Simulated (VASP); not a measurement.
# KCdF3 (R-3m) in VASP: a series of runs, part 2 of 3

VASP 6.6.1. The steps go on from the part before.

## 5. Single point, PBEsol

INCAR reads:

```
SYSTEM = KCdF3
  PREC = Accurate
  ENCUT = 520
  EDIFF = 1E-6
  ISMEAR = 0
  SIGMA = 0.05
  LREAL = .FALSE.
  LASPH = .TRUE.
  NELM = 60
  ALGO = Normal
  ISIF = 2
  LWAVE = .FALSE.
  LCHARG = .TRUE.
  GGA = PS
  LELF = .TRUE.
  LVHAR = .TRUE.
  NBANDS = 29
```

KPOINTS reads:

```
Automatic mesh
0
G
  6 6 6
  0 0 0
```

POSCAR reads:

```
KCdF3
1.0
    4.3947262302     -0.2313013805     -0.2313013805
   -0.2313013805      4.3947262302     -0.2313013805
   -0.2313013805     -0.2313013805      4.3947262302
K Cd F
1 1 3
Direct
    0.0000000000      0.0000000000      0.0000000000
    0.5000000000      0.5000000000      0.5000000000
    0.0000000000      0.5000000000      0.5000000000
    0.5000000000      0.0000000000      0.5000000000
    0.5000000000      0.5000000000      0.0000000000
```

Potentials or basis: VASP PAW PBE potentials, release 64 (K_sv, Cd, F).

Launch:

```bash
$ cat potpaw_PBE.64/K_sv/POTCAR potpaw_PBE.64/Cd/POTCAR potpaw_PBE.64/F/POTCAR > POTCAR
$ mpirun -np 1 vasp_std > vasp.out
```

OUTCAR:

```text
SYSTEM = KCdF3
   PREC = Accurate
   ENCUT = 520
   EDIFF = 1E-6
   ISMEAR = 0
   LREAL = .FALSE.
   LASPH = .TRUE.
   NELM = 60
   ISIF = 2
   GGA = PS

 ion  position               nearest neighbor table
   1  0.000  0.000  0.000-   2 3.41   2 3.41
   2  0.500  0.500  0.500-   3 2.20   4 2.20   4 2.20   3 2.20   5 2.20   5 2.20   1 3.41   1 3.41

   3  0.000  0.500  0.500-   2 2.20   2 2.20
   4  0.500  0.000  0.500-   2 2.20   2 2.20
   5  0.500  0.500  0.000-   2 2.20   2 2.20

[... 966 lines left out ...]
 [... further k-points ...]
[... 5 lines left out ...]
  --------------------------------------------------------------------------------------
  -------------------------------------------------------------------------------------
  Total        0.0746515      0.0746515      0.0746515      0.8872155      0.8872155      0.8872155
  in kB        1.4213647      1.4213647      1.4213647     16.8925852     16.8925852     16.8925852
  external PRESSURE =       1.4213647 kB  Pullay stress =       0.0000000 kB

 VOLUME and BASIS-vectors are now :
 -----------------------------------------------------------------------------
  energy-cutoff  :      520.00
  volume of cell :       84.15
      direct lattice vectors                 reciprocal lattice vectors
     4.394726230 -0.231301380 -0.231301380     0.228883962  0.012715776  0.012715776
    -0.231301380  4.394726230 -0.231301380     0.012715776  0.228883962  0.012715776
    -0.231301380 -0.231301380  4.394726230     0.012715776  0.012715776  0.228883962

 POSITION                                       TOTAL-FORCE (eV/Angst)
 -----------------------------------------------------------------------------------
      0.00000      0.00000      0.00000         0.000000     -0.000000     -0.000000
      1.96606      1.96606      1.96606        -0.000000     -0.000000      0.000000
     -0.23130      2.08171      2.08171         0.000000      0.000000     -0.000000
      2.08171     -0.23130      2.08171        -0.000000     -0.000000     -0.000000
      2.08171      2.08171     -0.23130         0.000000      0.000000     -0.000000
 -----------------------------------------------------------------------------------
    total drift:                                0.000000      0.000000      0.000000

  FREE ENERGIE OF THE ION-ELECTRON SYSTEM (eV)
  ---------------------------------------------------
  free  energy   TOTEN  =       -20.0226086586 eV

  energy  without entropy=      -20.0226086586  energy(sigma->0) =      -20.02260866
```

OSZICAR:

```text
N       E                     dE             d eps       ncg     rms          rms(c)
DAV:   1     0.351594658681E+03    0.35159E+03   -0.23087E+04  1856   0.143E+03
DAV:   2    -0.171228342982E+01   -0.35331E+03   -0.34124E+03  2151   0.385E+02
DAV:   3    -0.218709123785E+02   -0.20159E+02   -0.20069E+02  2298   0.938E+01
DAV:   4    -0.223590874079E+02   -0.48818E+00   -0.48735E+00  2979   0.112E+01
DAV:   5    -0.223615582700E+02   -0.24709E-02   -0.24708E-02  2158   0.811E-01    0.122E+01
DAV:   6    -0.200390298983E+02    0.23225E+01   -0.75906E+00  2518   0.333E+01    0.911E+00
DAV:   7    -0.200594745256E+02   -0.20445E-01   -0.10796E+00  2110   0.719E+00    0.572E+00
DAV:   8    -0.200439838067E+02    0.15491E-01   -0.33046E-01  2116   0.412E+00    0.112E+00
DAV:   9    -0.200214108586E+02    0.22573E-01   -0.91488E-02  2310   0.240E+00    0.153E-01
DAV:  10    -0.200223870642E+02   -0.97621E-03   -0.62144E-03  2122   0.653E-01    0.148E-01
DAV:  11    -0.200225725784E+02   -0.18551E-03   -0.24815E-04  2564   0.118E-01    0.882E-02
DAV:  12    -0.200226051690E+02   -0.32591E-04   -0.29452E-04  1989   0.130E-01    0.242E-02
DAV:  13    -0.200226084119E+02   -0.32429E-05   -0.12310E-05  2314   0.289E-02    0.388E-03
DAV:  14    -0.200226086586E+02   -0.24675E-06   -0.62367E-07  1577   0.995E-03
   1 F= -.20022609E+02 E0= -.20022609E+02  d E =-.526061E-12
```

stdout:

```text
POSCAR found type information on POSCAR K CdF
 POSCAR found :  3 types and       5 ions
 scaLAPACK will be used
 -----------------------------------------------------------------------------
|                                                                             |
|                                                                             |
|     You enforced a specific xc type in the INCAR file but a different       |
|     I HOPE YOU KNOW WHAT YOU ARE DOING!                                     |
|                                                                             |
 -----------------------------------------------------------------------------

 LDA part: xc-table for (Slater+PW92), standard interpolation
 POSCAR, INCAR and KPOINTS ok, starting setup
 FFT: planning ... GRIDC
 FFT: planning ... GRID_SOFT
 FFT: planning ... GRID
 WAVECAR not read
 entering main loop
```

Run time: 62 s. Hardware: 1 thread of Intel Xeon Platinum 8488C (Sapphire Rapids), shared host; peak memory 0.25 GiB.

Results:

| Property | Result |
| --- | --- |
| Free energy | -20.0226 eV |
| Pressure | 0.1 GPa |
| Band gap on the k mesh | 2.90 eV (least direct gap 4.32 eV) |

Caveat: the PAW data sets were made with another functional, which shifts forces and pressure a little. A k mesh can miss the band edges.

## 6. Single point, PBEsol

INCAR reads:

```
ALGO     = Normal         # electronic algorithm
EDIFF    = 1E-6           # SCF threshold, eV
ENCUT    = 520            # plane-wave cutoff, eV
GGA      = PS             # functional
ISIF     = 2              # what is computed and relaxed
ISMEAR   = 0              # smearing method
LASPH    = T              # aspherical terms in the spheres
LCHARG   = F              # write CHGCAR
LREAL    = F              # projectors in reciprocal space
LWAVE    = F              # write WAVECAR
NBANDS   = 29             # bands
NELM     = 60             # most SCF steps
PREC     = Accurate       # precision mode
SIGMA    = 0.05           # smearing width, eV
```

KPOINTS reads:

```
k-points
0
Gamma
  6 6 6
```

POSCAR, as its differences from that of step 5:

```diff
@@ -2,5 +2,5 @@
 1.0
-    4.3947262302     -0.2313013805     -0.2313013805
-   -0.2313013805      4.3947262302     -0.2313013805
-   -0.2313013805     -0.2313013805      4.3947262302
+    4.5284060090      0.8567254612      0.8567254612
+    0.8567254612      4.5284060090      0.8567254612
+    0.8567254612      0.8567254612      4.5284060090
 K Cd F
```

Potentials or basis: VASP PAW PBE potentials, release 64 (K_sv, Cd, F).

Launch:

```bash
$ cat potpaw_PBE.64/K_sv/POTCAR potpaw_PBE.64/Cd/POTCAR potpaw_PBE.64/F/POTCAR > POTCAR
$ mpirun -np 1 vasp_std > vasp.out
```

OUTCAR:

```text
EDIFF = 1E-6
   ENCUT = 520
   GGA = PS
   ISIF = 2
   ISMEAR = 0
   LASPH = T
   LREAL = F
   NELM = 60
   PREC = Accurate

 ion  position               nearest neighbor table
   1  0.000  0.000  0.000-   3 2.60   4 2.60   3 2.60   5 2.60   4 2.60   5 2.60   2 3.50   2 3.50
                             2 3.50   2 3.50   2 3.50   2 3.50
   2  0.500  0.500  0.500-   3 2.34   4 2.34   5 2.34   5 2.34   4 2.34   3 2.34   1 3.50   1 3.50
                             1 3.50   1 3.50   1 3.50   1 3.50
   3  0.000  0.500  0.500-   2 2.34   2 2.34   1 2.60   1 2.60
   4  0.500  0.000  0.500-   2 2.34   2 2.34   1 2.60   1 2.60
   5  0.500  0.500  0.000-   2 2.34   2 2.34   1 2.60   1 2.60

  LATTYP: Found a trigonal (rhomboedric) cell.
 ALAT       =     4.6876879177
 COS(alpha) =     0.3865030675

  Lattice vectors:

 A1 = (   4.5284060090,   0.8567254612,   0.8567254612)
 A2 = (   0.8567254612,   4.5284060090,   0.8567254612)
 A3 = (   0.8567254612,   0.8567254612,   4.5284060090)

Analysis of symmetry for initial positions (statically):
=====================================================================
 Subroutine PRICEL returns:
 Original cell was already a primitive cell.

 Routine SETGRP: Setting up the symmetry group for a
 trigonal (rhombohedral) supercell.

 Subroutine GETGRP returns: Found 12 space group operations
 (whereof 12 operations were pure point group operations)
 out of a pool of 12 trial point group operations.

The static configuration has the point symmetry D_3d.

Analysis of symmetry for dynamics (positions and initial velocities):
=====================================================================
 Subroutine PRICEL returns:
 Original cell was already a primitive cell.

 Routine SETGRP: Setting up the symmetry group for a
 trigonal (rhombohedral) supercell.

[... 127 lines left out ...]
   IALGO  =     38    algorithm
   IMIX   =      4    mixing-type and parameters
     AMIX     =   0.40;   BMIX     =  1.00
     AMIX_MAG =   1.60;   BMIX_MAG =  1.00
  volume/ion in A,a.u.               =      16.83       113.57
  Fermi-wavevector in a.u.,A,eV,Ry     =   1.298604  2.454006 22.944488  1.686372
  Thomas-Fermi vector in A             =   2.429922
   LORBIT       =      0    0 simple, 1 ext, 2 COOP (PROOUT), +10 PAW based schemes
   GGA     = PS    functional components
   LHFCALC =     F    Hartree Fock is set to
   AEXX    =    0.0000 exact exchange contribution
   IVDW    =     0    specifies the selected vdW correction
   LEPSILON=     F    determine dielectric tensor
   LRPA    =     F    only Hartree local field effects (RPA)
 non-spin polarized calculation
 Gauss-broadening in eV      SIGMA  =   0.05
  energy-cutoff  :      520.00
  volume of cell :       84.15
 maximum number of plane-waves:      2282
   NGX = 17   NGY = 17   NGZ = 17

 number of electron      42.0000012 magnetization

 Free energy of the ion-electron system (eV)
  ---------------------------------------------------
  ext. energy  EPLUGINS =         0.00000000
  ---------------------------------------------------
  free energy    TOTEN  =       -18.41480161 eV

  energy without entropy =      -18.41480161  energy(sigma->0) =      -18.41480161

 E-fermi :  -1.2813     XC(G=0):  -9.1983

 val. band max:       -1.5534537695   @ k =   0.5000   0.5000   0.5000
 cond. band min:      -0.1843293960   @ k =   0.0000   0.0000   0.0000
 fundamental gap:      1.3691243735
 Fermi energy:        -1.2812869855

 k-point     1 :       0.0000    0.0000    0.0000
  band No.  band energies     occupation
      1     -28.4426      2.00000
      2     -22.0303      2.00000
      3     -21.4061      2.00000
      4     -21.4061      2.00000
      5     -12.1779      2.00000
      6     -12.0948      2.00000
[... 757 lines left out ...]
     28       9.8640      0.00000
     29      10.6052      0.00000

 [... further k-points ...]

------------------------ aborting loop because EDIFF is reached ----------------------------------------

  FORCE on cell =-STRESS in cart. coord.  units (eV):
  Direction    XX          YY          ZZ          XY          YZ          ZX
  --------------------------------------------------------------------------------------
  -------------------------------------------------------------------------------------
  Total       -0.9030544     -0.9030544     -0.9030544     -4.2506724     -4.2506724     -4.2506724
  in kB      -17.1941582    -17.1941582    -17.1941582    -80.9328120    -80.9328120    -80.9328120
  external PRESSURE =     -17.1941582 kB  Pullay stress =       0.0000000 kB

 VOLUME and BASIS-vectors are now :
 -----------------------------------------------------------------------------
  energy-cutoff  :      520.00
  volume of cell :       84.15
      direct lattice vectors                 reciprocal lattice vectors
     4.528406009  0.856725461  0.856725461     0.234972811 -0.037382038 -0.037382038
     0.856725461  4.528406009  0.856725461    -0.037382038  0.234972811 -0.037382038
     0.856725461  0.856725461  4.528406009    -0.037382038 -0.037382038  0.234972811

 POSITION                                       TOTAL-FORCE (eV/Angst)
 -----------------------------------------------------------------------------------
      0.00000      0.00000      0.00000        -0.000000      0.000000     -0.000000
      3.12093      3.12093      3.12093        -0.000000     -0.000000     -0.000000
      0.85673      2.69257      2.69257        -0.000000     -0.000000     -0.000000
      2.69257      0.85673      2.69257         0.000000     -0.000000      0.000000
      2.69257      2.69257      0.85673        -0.000000      0.000000     -0.000000
 -----------------------------------------------------------------------------------
    total drift:                                0.000000      0.000000      0.000000

  FREE ENERGIE OF THE ION-ELECTRON SYSTEM (eV)
  ---------------------------------------------------
  free  energy   TOTEN  =       -18.4148016110 eV

  energy  without entropy=      -18.4148016110  energy(sigma->0) =      -18.41480161
```

Wall time 63 s (1 thread of Intel Xeon Platinum 8488C (Sapphire Rapids), shared host); peak memory 0.24 GiB.

What came out:

- Free energy: -18.4148 eV
- Pressure: -1.7 GPa
- Band gap on the k mesh: 1.37 eV (least direct gap 1.48 eV)

Stress tensor (GPa, compression positive):
```
-1.72 -8.09 -8.09
-8.09 -1.72 -8.09
-8.09 -8.09 -1.72
```

Levels at points of the mesh, in eV from the valence-band top:
```csv
k point,band 17,band 18,band 19,band 20,band 21,band 22,band 23,band 24,band 25,band 26
"(0.00, 0.00, 0.00)",-1.69,-1.69,-0.69,-0.11,-0.11,1.37,8.48,8.50,8.50,9.70
"(0.50, 0.00, 0.00)",-1.88,-1.48,-1.22,-1.16,-0.24,3.71,5.47,7.31,9.99,10.51
"(0.50, 0.50, 0.00)",-1.39,-1.38,-1.35,-0.93,-0.10,4.73,6.45,7.49,8.70,10.62
"(0.50, 0.50, 0.50)",-0.94,-0.94,-0.66,0.00,0.00,5.41,6.85,6.85,9.10,9.83
```

Caveat: the PAW data sets were made with another functional, which shifts forces and pressure a little. A k mesh can miss the band edges.

(Continued in part 3 of 3.)
